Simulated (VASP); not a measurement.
# Mg3B7BrO13 (F-43c) in VASP: electric field gradients with r2SCAN

Aim: the electric field gradients of Mg3B7BrO13 with r2SCAN.

Program: VASP 6.6.1. These are calculated values, not measurements. Logs are shortened: lines on timing, memory, paths and dates and some standing lists are left out, and cuts for length are marked.

## Step 1: The cell of the first run

Symmetry: F-43c, No. 219, cubic system. The conventional cell has a = 12.193 Å, b = 12.193 Å, c = 12.193 Å, α = 90.00°, β = 90.00°, γ = 90.00°. Within 2.7 Å of Mg (site symmetry -4) lie 4 O at 2.06 Å. B (site symmetry 3) has 4 O at 1.44 to 1.70 Å within 1.9 Å. B (site symmetry -4) has 4 O at 1.48 Å within 2.0 Å. Br (site symmetry 23) has 6 Mg at 3.05 Å and 24 O at 3.46 to 3.88 Å and 4 B at 3.58 Å within 4.0 Å. O (site symmetry 1) has 2 B at 1.44 to 1.48 Å within 1.9 Å. Within 2.3 Å of O (site symmetry 23) lie 4 B at 1.70 Å.

## Step 2: Electric field gradients, r2SCAN

Input file POSCAR:

```
Mg3B7BrO13
1.0
    0.0000000000      6.0965930000      6.0965930000
    6.0965930000      0.0000000000      6.0965930000
    6.0965930000      6.0965930000      0.0000000000
Mg B Br O
6 14 2 26
Direct
    0.5000000000      0.0000000000      0.0000000000
    0.0000000000      0.5000000000      0.5000000000
    0.5000000000      0.0000000000      0.5000000000
    0.0000000000      0.5000000000      0.0000000000
    0.5000000000      0.5000000000      0.0000000000
    0.0000000000      0.0000000000      0.5000000000
    0.7586860000      0.0804380000      0.0804380000
    0.0804380000      0.7586860000      0.0804380000
    0.0804380000      0.0804380000      0.7586860000
    0.2586860000      0.5804380000      0.5804380000
    0.0804380000      0.0804380000      0.0804380000
    0.5804380000      0.2586860000      0.5804380000
    0.5804380000      0.5804380000      0.5804380000
    0.5804380000      0.5804380000      0.2586860000
    0.7500000000      0.2500000000      0.2500000000
    0.2500000000      0.7500000000      0.7500000000
    0.7500000000      0.2500000000      0.7500000000
    0.2500000000      0.7500000000      0.2500000000
    0.7500000000      0.7500000000      0.2500000000
    0.2500000000      0.2500000000      0.7500000000
    0.2500000000      0.2500000000      0.2500000000
    0.7500000000      0.7500000000      0.7500000000
    0.7011100000      0.9371270000      0.1038780000
    0.9371270000      0.7011100000      0.2578850000
    0.1038780000      0.2578850000      0.7011100000
    0.7011100000      0.1038780000      0.2578850000
    0.2011100000      0.4371270000      0.7578850000
    0.2578850000      0.1038780000      0.9371270000
    0.9371270000      0.2578850000      0.1038780000
    0.4371270000      0.2011100000      0.6038780000
    0.1038780000      0.7011100000      0.9371270000
    0.6038780000      0.7578850000      0.4371270000
    0.2578850000      0.9371270000      0.7011100000
    0.7578850000      0.6038780000      0.2011100000
    0.7011100000      0.2578850000      0.9371270000
    0.2011100000      0.6038780000      0.4371270000
    0.1038780000      0.9371270000      0.2578850000
    0.6038780000      0.2011100000      0.7578850000
    0.2578850000      0.7011100000      0.1038780000
    0.7578850000      0.4371270000      0.6038780000
    0.9371270000      0.1038780000      0.7011100000
    0.4371270000      0.7578850000      0.2011100000
    0.2011100000      0.7578850000      0.6038780000
    0.4371270000      0.6038780000      0.7578850000
    0.7578850000      0.2011100000      0.4371270000
    0.6038780000      0.4371270000      0.2011100000
    0.0000000000      0.0000000000      0.0000000000
    0.5000000000      0.5000000000      0.5000000000
```

Input file INCAR.step1:

```
SYSTEM = Mg3B7BrO13
PREC = Accurate
ENCUT = 520
ISMEAR = -1
SIGMA = 0.02
LREAL = Auto
LASPH = .True.
NELM = 100
NBANDS = 142
GGA = PE
ALGO = Normal
EDIFF = 1E-4
LWAVE = .True.
LCHARG = .False.
LUSENCCL = .False.
```

Input file INCAR.step2:

```
SYSTEM = Mg3B7BrO13
PREC = Accurate
ENCUT = 520
EDIFF = 1E-8
ISMEAR = -1
SIGMA = 0.02
LREAL = Auto
LASPH = .True.
NELM = 100
ALGO = Normal
ISIF = 2
LWAVE = .False.
LCHARG = .False.
METAGGA = R2SCAN
LMIXTAU = .True.
LEFG = .True.
NBANDS = 142
ISTART = 1
LUSENCCL = .False.
```

Input file KPOINTS:

```
regular mesh
0
Gamma
  3 3 3
  0 0 0
```

Potentials or basis: VASP PAW PBE potentials, release 64 (Mg, B, Br, O).

On the command line:

```console
cat potpaw_PBE.64/Mg/POTCAR potpaw_PBE.64/B/POTCAR potpaw_PBE.64/Br/POTCAR potpaw_PBE.64/O/POTCAR > POTCAR
cp INCAR.step1 INCAR
mpirun -np 1 vasp_std > vasp.out
cp INCAR.step2 INCAR
mpirun -np 1 vasp_std > vasp.out
```

OUTCAR:

```text
SYSTEM = Mg3B7BrO13
   PREC = Accurate
   ENCUT = 520
   EDIFF = 1E-8
   ISMEAR = -1
   LREAL = Auto
   LASPH = .True.
   NELM = 100
   ISIF = 2
   METAGGA = R2SCAN
   ISTART = 1

 ion  position               nearest neighbor table
   1  0.500  0.000  0.000-  23 2.06  28 2.06  38 2.06  42 2.06  21 3.05  22 3.05
   2  0.000  0.500  0.500-  24 2.06  25 2.06  36 2.06  40 2.06  21 3.05  22 3.05
   3  0.500  0.000  0.500-  26 2.06  30 2.06  32 2.06  33 2.06  21 3.05  22 3.05
   4  0.000  0.500  0.000-  27 2.06  29 2.06  31 2.06  34 2.06  21 3.05  22 3.05
   5  0.500  0.500  0.000-  35 2.06  39 2.06  44 2.06  46 2.06  21 3.05  22 3.05
   6  0.000  0.000  0.500-  37 2.06  41 2.06  43 2.06  45 2.06  21 3.05  22 3.05
   7  0.759  0.080  0.080-  23 1.44  26 1.44  35 1.44  47 1.70
   8  0.080  0.759  0.080-  24 1.44  31 1.44  39 1.44  47 1.70
   9  0.080  0.080  0.759-  25 1.44  33 1.44  41 1.44  47 1.70
  10  0.259  0.580  0.580-  27 1.44  36 1.44  43 1.44  48 1.70
  11  0.080  0.080  0.080-  28 1.44  29 1.44  37 1.44  47 1.70
  12  0.580  0.259  0.580-  30 1.44  38 1.44  45 1.44  48 1.70
  13  0.580  0.580  0.580-  32 1.44  40 1.44  44 1.44  48 1.70
  14  0.580  0.580  0.259-  34 1.44  42 1.44  46 1.44  48 1.70
  15  0.750  0.250  0.250-  26 1.48  29 1.48  46 1.48  45 1.48
  16  0.250  0.750  0.750-  31 1.48  33 1.48  44 1.48  43 1.48
  17  0.750  0.250  0.750-  38 1.48  40 1.48  41 1.48  35 1.48
[... 27 lines left out ...]
  45  0.758  0.201  0.437-  12 1.44  15 1.48   6 2.06
  46  0.604  0.437  0.201-  14 1.44  15 1.48   5 2.06
  47  0.000  0.000  0.000-   7 1.70   8 1.70   9 1.70  11 1.70
  48  0.500  0.500  0.500-  10 1.70  12 1.70  14 1.70  13 1.70

  LATTYP: Found a face centered cubic cell.
 ALAT       =    12.1931860000

  Lattice vectors:

 A1 = (   0.0000000000,   6.0965930000,   6.0965930000)
 A2 = (   6.0965930000,   0.0000000000,   6.0965930000)
 A3 = (   6.0965930000,   6.0965930000,   0.0000000000)

Analysis of symmetry for initial positions (statically):
=====================================================================
 Subroutine PRICEL returns:
 Original cell was already a primitive cell.

 Routine SETGRP: Setting up the symmetry group for a
 face centered cubic supercell.

 Subroutine GETGRP returns: Found 24 space group operations
 (whereof 12 operations were pure point group operations)
 out of a pool of 48 trial point group operations.

The static configuration has the point symmetry T   .
 The point group associated with its full space group is T_d .

Analysis of symmetry for dynamics (positions and initial velocities):
=====================================================================
 Subroutine PRICEL returns:
 Original cell was already a primitive cell.

 Routine SETGRP: Setting up the symmetry group for a
 face centered cubic supercell.

 Subroutine GETGRP returns: Found 24 space group operations
 (whereof 12 operations were pure point group operations)
 out of a pool of 48 trial point group operations.

The dynamic configuration has the point symmetry T   .
 The point group associated with its full space group is T_d .

 Subroutine INISYM returns: Found 24 space group operations
 (whereof 12 operations are pure point group operations),
 and found     1 'primitive' translations

----------------------------------------------------------------------------------------

                                     Primitive cell

  volume of cell :     453.2018

  direct lattice vectors                    reciprocal lattice vectors
     0.000000000  6.096593000  6.096593000    -0.082013019  0.082013019  0.082013019
     6.096593000  0.000000000  6.096593000     0.082013019 -0.082013019  0.082013019
     6.096593000  6.096593000  0.000000000     0.082013019  0.082013019 -0.082013019

  length of vectors
     8.621884505  8.621884505  8.621884505     0.142050716  0.142050716  0.142050716

[... 158 lines left out ...]
   ISYM   =      2    0-nonsym 1-usesym 2-fastsym
   POTIM  = 0.5000    time-step for ionic-motion
   TEBEG  =    0.0;   TEEND  =   0.0 temperature during run
   PSTRESS=    0.0 pullay stress
   NELECT =     224.0000    total number of electrons
   NUPDOWN=      -1.0000    fix difference up-down
   EMIN   =  10.00;   EMAX   =-10.00  energy-range for DOS
   EFERMI =   0.00;   METHOD = LEGACY
   ISMEAR =    -1;   SIGMA  =   0.02  broadening in eV -4-tet -1-fermi 0-gaus
   EFERMI_NEDOS =   21; number of points for ismear=-14 and -15
   IALGO  =     38    algorithm
   IMIX   =      4    mixing-type and parameters
     AMIX     =   0.40;   BMIX     =  1.00
     AMIX_MAG =   1.60;   BMIX_MAG =  1.00
  volume/ion in A,a.u.               =       9.44        63.72
  Fermi-wavevector in a.u.,A,eV,Ry     =   1.294376  2.446015 22.795311  1.675408
  Thomas-Fermi vector in A             =   2.425962
   LORBIT       =      0    0 simple, 1 ext, 2 COOP (PROOUT), +10 PAW based schemes
   METAGGA = R2SCAN    functional components
   LHFCALC =     F    Hartree Fock is set to
   AEXX    =    0.0000 exact exchange contribution
   IVDW    =     0    specifies the selected vdW correction
   LEPSILON=     F    determine dielectric tensor
   LRPA    =     F    only Hartree local field effects (RPA)
 non-spin polarized calculation
  energy-cutoff  :      520.00
  volume of cell :      453.20
 maximum number of plane-waves:     12230
   NGX = 33   NGY = 33   NGZ = 33

 number of electron     224.0000050 magnetization

 Free energy of the ion-electron system (eV)
  ---------------------------------------------------
  ext. energy  EPLUGINS =         0.00000000
  ---------------------------------------------------
  free energy    TOTEN  =      -439.22373053 eV

  energy without entropy =     -439.22373053  energy(sigma->0) =     -439.22373053

 E-fermi :   2.0380     XC(G=0): -10.9912

 val. band max:        1.5111445905   @ k =   0.0000   0.0000   0.0000
 cond. band min:       8.2450297778   @ k =   0.0000   0.0000   0.0000
 fundamental gap:      6.7338851873
 Fermi energy:         2.0379882653

 k-point     1 :       0.0000    0.0000    0.0000
  band No.  band energies     occupation
      1     -20.0969      2.00000
      2     -19.2135      2.00000
      3     -19.0850      2.00000
      4     -19.0850      2.00000
      5     -19.0850      2.00000
      6     -18.4453      2.00000
[... 497 lines left out ...]
    123      11.4269      0.00000
    124      11.5820      0.00000
 [bands above 124 left out]

------------------------ aborting loop because EDIFF is reached ----------------------------------------

  FORCE on cell =-STRESS in cart. coord.  units (eV):
  Direction    XX          YY          ZZ          XY          YZ          ZX
  --------------------------------------------------------------------------------------
  -------------------------------------------------------------------------------------
  Total      -13.7384878    -13.7384878    -13.7384878      0.0000000     -0.0000000      0.0000000
  in kB      -48.5688601    -48.5688601    -48.5688601      0.0000000     -0.0000000      0.0000000
  external PRESSURE =     -48.5688601 kB  Pullay stress =       0.0000000 kB

 VOLUME and BASIS-vectors are now :
 -----------------------------------------------------------------------------
  energy-cutoff  :      520.00
  volume of cell :      453.20
      direct lattice vectors                 reciprocal lattice vectors
     0.000000000  6.096593000  6.096593000    -0.082013019  0.082013019  0.082013019
     6.096593000  0.000000000  6.096593000     0.082013019 -0.082013019  0.082013019
     6.096593000  6.096593000  0.000000000     0.082013019  0.082013019 -0.082013019

 POSITION                                       TOTAL-FORCE (eV/Angst)
 -----------------------------------------------------------------------------------
      0.00000      3.04830      3.04830         0.000000     -0.000000     -0.000000
      6.09659      3.04830      3.04830         0.000000     -0.000000     -0.000000
      3.04830      6.09659      3.04830         0.000000     -0.000000     -0.000000
      3.04830      0.00000      3.04830         0.000000     -0.000000     -0.000000
      3.04830      3.04830      6.09659         0.000000     -0.000000     -0.000000
      3.04830      3.04830      0.00000         0.000000     -0.000000     -0.000000
[... 40 lines left out ...]
      0.00000      0.00000      0.00000         0.000000     -0.000000     -0.000000
      6.09659      6.09659      6.09659         0.000000     -0.000000     -0.000000
 -----------------------------------------------------------------------------------
    total drift:                                0.000015      0.000015      0.000014

  FREE ENERGIE OF THE ION-ELECTRON SYSTEM (eV)
  ---------------------------------------------------
  free  energy   TOTEN  =      -439.2237305315 eV

  energy  without entropy=     -439.2237305315  energy(sigma->0) =     -439.22373053

 Electric field gradients (V/A^2)
---------------------------------------------------------------------
 ion       V_xx      V_yy      V_zz      V_xy      V_xz      V_yz
---------------------------------------------------------------------
   1      30.009   -15.005   -15.005    -0.000    -0.000     0.000
   2      30.009   -15.005   -15.005    -0.000    -0.000     0.000
   3     -15.005    30.009   -15.005    -0.000     0.000    -0.000
   4     -15.005    30.009   -15.005    -0.000     0.000    -0.000
   5     -15.005   -15.005    30.009     0.000    -0.000    -0.000
   6     -15.005   -15.005    30.009     0.000    -0.000    -0.000
[... 40 lines left out ...]
  47       0.000    -0.000    -0.000     0.004     0.004     0.004
  48      -0.000     0.000     0.000     0.004     0.004     0.004
---------------------------------------------------------------------

 Electric field gradients after diagonalization (V/A^2)
 (convention: |V_zz| > |V_xx| > |V_yy|)
----------------------------------------------------------------------
 ion       V_xx      V_yy      V_zz     asymmetry (V_yy - V_xx)/ V_zz
----------------------------------------------------------------------
   1     -15.005   -15.004    30.009       0.000
   2     -15.005   -15.004    30.009       0.000
   3     -15.005   -15.004    30.009       0.000
   4     -15.005   -15.004    30.009       0.000
   5     -15.005   -15.004    30.009       0.000
   6     -15.005   -15.004    30.009       0.000
[... 40 lines left out ...]
  47      -0.004    -0.004     0.007       0.000
  48      -0.004    -0.004     0.007       0.000
----------------------------------------------------------------------

           NMR quadrupolar parameters

 Cq : quadrupolar parameter    Cq=e*Q*V_zz/h
 eta: asymmetry parameters     (V_yy - V_xx)/ V_zz
 Q  : nuclear electric quadrupole moment in mb (millibarn)
----------------------------------------------------------------------
 ion       Cq(MHz)       eta       Q (mb)
----------------------------------------------------------------------
   1       0.073       0.000       1.000
   2       0.073       0.000       1.000
   3       0.073       0.000       1.000
   4       0.073       0.000       1.000
   5       0.073       0.000       1.000
   6       0.073       0.000       1.000
[... 40 lines left out ...]
  47       0.000       0.000       1.000
  48       0.000       0.000       1.000
----------------------------------------------------------------------
```

Wall time 4.3 min (1 × NVIDIA H100 80GB with 1 thread of Intel Xeon Platinum 8481C at 2.70GHz (Sapphire Rapids), shared host); peak memory 1.6 GiB.

What came out:

| Quantity | Value |
| --- | --- |
| Free energy | -439.2237 eV |
| Pressure | -4.9 GPa |
| Largest force | 0.130 eV/Å |
| Band gap on the k mesh | 6.73 eV |
| Largest electric field gradient by atom | Mg +30.0; B +17.7, -0.9 (each value once); Br +0.0; O -89.6, +0.0 (each value once) V/Å² |

Forces in eV/Å, atoms in the order of the input:
```
Mg   0.000  0.000  0.000
Mg   0.000  0.000  0.000
Mg   0.000  0.000  0.000
Mg   0.000  0.000  0.000
Mg   0.000  0.000  0.000
Mg   0.000  0.000  0.000
B    0.060 -0.060 -0.060
B   -0.060  0.060 -0.060
B   -0.060 -0.060  0.060
B    0.060 -0.060 -0.060
B    0.060  0.060  0.060
B   -0.060  0.060 -0.060
B    0.060  0.060  0.060
B   -0.060 -0.060  0.060
B    0.000  0.000  0.000
B    0.000  0.000  0.000
B    0.000  0.000  0.000
B    0.000  0.000  0.000
B    0.000  0.000  0.000
B    0.000  0.000  0.000
Br   0.000  0.000  0.000
Br   0.000  0.000  0.000
O    0.058  0.099  0.060
O   -0.058 -0.099  0.060
O   -0.058  0.099 -0.060
O   -0.060 -0.058  0.099
O   -0.099 -0.058  0.060
O    0.058 -0.099 -0.060
O   -0.060  0.058 -0.099
O    0.099  0.058  0.060
O    0.060  0.058  0.099
O   -0.099  0.058 -0.060
O    0.060 -0.058 -0.099
O    0.099 -0.058 -0.060
O   -0.099  0.060 -0.058
O    0.058  0.060  0.099
O   -0.099 -0.060  0.058
O   -0.058 -0.060  0.099
O    0.099 -0.060 -0.058
O    0.058 -0.060 -0.099
O    0.099  0.060  0.058
O   -0.058  0.060 -0.099
O   -0.060  0.099 -0.058
O   -0.060 -0.099  0.058
O    0.060 -0.099 -0.058
O    0.060  0.099  0.058
O    0.000  0.000  0.000
O    0.000  0.000  0.000
```

Levels at points of the mesh, in eV from the valence-band top:
| k point | band 109 | band 110 | band 111 | band 112 | band 113 | band 114 | band 115 | band 116 |
| --- | --- | --- | --- | --- | --- | --- | --- | --- |
| (0.00, 0.00, 0.00) | -0.03 | -0.03 | 0.00 | 0.00 | 6.73 | 7.85 | 7.85 | 8.34 |

Electric field gradients, principal values (V/Å²):
```
 atom    least   middle  greatest (by size)
 1 Mg  -15.004  -15.005              30.009
 2 Mg  -15.004  -15.005              30.009
 3 Mg  -15.004  -15.005              30.009
 4 Mg  -15.004  -15.005              30.009
 5 Mg  -15.004  -15.005              30.009
 6 Mg  -15.004  -15.005              30.009
  7 B   -8.832   -8.832              17.664
  8 B   -8.832   -8.832              17.664
  9 B   -8.832   -8.832              17.664
 10 B   -8.832   -8.832              17.664
 11 B   -8.832   -8.832              17.663
 12 B   -8.832   -8.832              17.664
 13 B   -8.832   -8.832              17.663
 14 B   -8.832   -8.832              17.664
 15 B    0.474    0.475              -0.950
 16 B    0.474    0.475              -0.950
 17 B    0.474    0.475              -0.950
 18 B    0.474    0.475              -0.950
 19 B    0.474    0.475              -0.950
 20 B    0.474    0.475              -0.950
21 Br    0.000    0.000               0.000
22 Br    0.000    0.000               0.000
 23 O   10.100   79.497             -89.597
 24 O   10.097   79.496             -89.593
 25 O   10.094   79.502             -89.596
 26 O   10.094   79.502             -89.596
 27 O   10.097   79.496             -89.593
 28 O   10.098   79.495             -89.593
 29 O   10.098   79.495             -89.593
 30 O   10.100   79.497             -89.597
 31 O   10.100   79.497             -89.597
 32 O   10.098   79.495             -89.593
 33 O   10.097   79.496             -89.593
 34 O   10.094   79.502             -89.596
 35 O   10.097   79.496             -89.593
 36 O   10.100   79.497             -89.597
 37 O   10.098   79.495             -89.593
 38 O   10.094   79.502             -89.596
 39 O   10.094   79.502             -89.596
 40 O   10.098   79.495             -89.593
 41 O   10.100   79.497             -89.597
 42 O   10.097   79.496             -89.593
 43 O   10.094   79.502             -89.596
 44 O   10.098   79.495             -89.593
 45 O   10.097   79.496             -89.593
 46 O   10.100   79.497             -89.597
 47 O   -0.004   -0.004               0.007
 48 O   -0.004   -0.004               0.007
```

Caveat: the cell stands under tension; without QUAD_EFG the Cq values of the log hold for a quadrupole moment of 1 mb, not for the nuclei; the PAW data sets were made with another functional, which shifts forces and pressure a little.
